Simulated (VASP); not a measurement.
# SrMg under changes of volume

One of the cells (40.645 Å³/atom); the others are scaled copies at fixed shape and fractional positions:

```
Sr Mg
1.0
     4.09714    0.00000    0.00000
    -2.04857    3.54823    0.00000
     0.00000    0.00000   11.18347
Sr Mg
2 2
Cartesian
  0.0000 2.3655 9.3788
  2.0486 1.1827 1.8047
  2.0486 1.1827 6.6150
  0.0000 2.3655 4.5684
```

The cell comes from a database or a generator and needn't be the stable form of this composition.

| Property | Result |
| --- | --- |
| Program | VASP 6.6.1 |
| Functional | PBE |
| Potentials or basis | VASP PAW PBE potentials, release 64 (Sr_sv, Mg) |
| Cutoff | 520 eV |
| k mesh | 8 × 8 × 3 |
| Occupations | fermi-dirac, width 0.05 eV |
| Spin | no spin polarisation |

| volume (Å³/atom) | energy over the lowest point (meV/atom) | pressure (GPa) | largest force (eV/Å) |
| --- | --- | --- | --- |
| 37.457 | ? | ? | ? |
| 38.254 | 4.47 | 0.8 | 0.068 |
| 39.051 | 1.25 | 0.5 | 0.058 |
| 40.645 | 0.00 | -0.2 | 0.047 |
| 41.442 | 1.67 | -0.5 | 0.042 |
| 42.239 | 4.71 | -0.7 | 0.038 |

Problem. What does the run at 37.457 Å³/atom give?

Solution. Energy over the lowest point 9.63 meV/atom; pressure 1.2 GPa; largest force 0.087 eV/Å.

Worked out: A Birch-Murnaghan fit of order 3 (a polynomial in V^(-2/3)) to the other rows has its minimum at 40.15 Å³/atom with B0 = V·E''(V) = 15.9 GPa and B' = 3.5 at fixed shape and positions, which overstates the stiffness. It gives 9.63 meV/atom at 37.457 Å³/atom, against the run's 9.63, and -dE/dV = 1.2 GPa, against 1.2.

Energies are extrapolated to zero smearing.

Time and hardware: 6 timed runs behind this (PBE equation of state; inputs of 4 atoms) took 94 s to 1.9 min of wall time each (median 1.7 min), on one MPI rank of AMD EPYC 7R43 (Zen 3). Launch command: `mpirun -np 1 vasp_std > vasp.out`. The hosts were shared with other jobs.
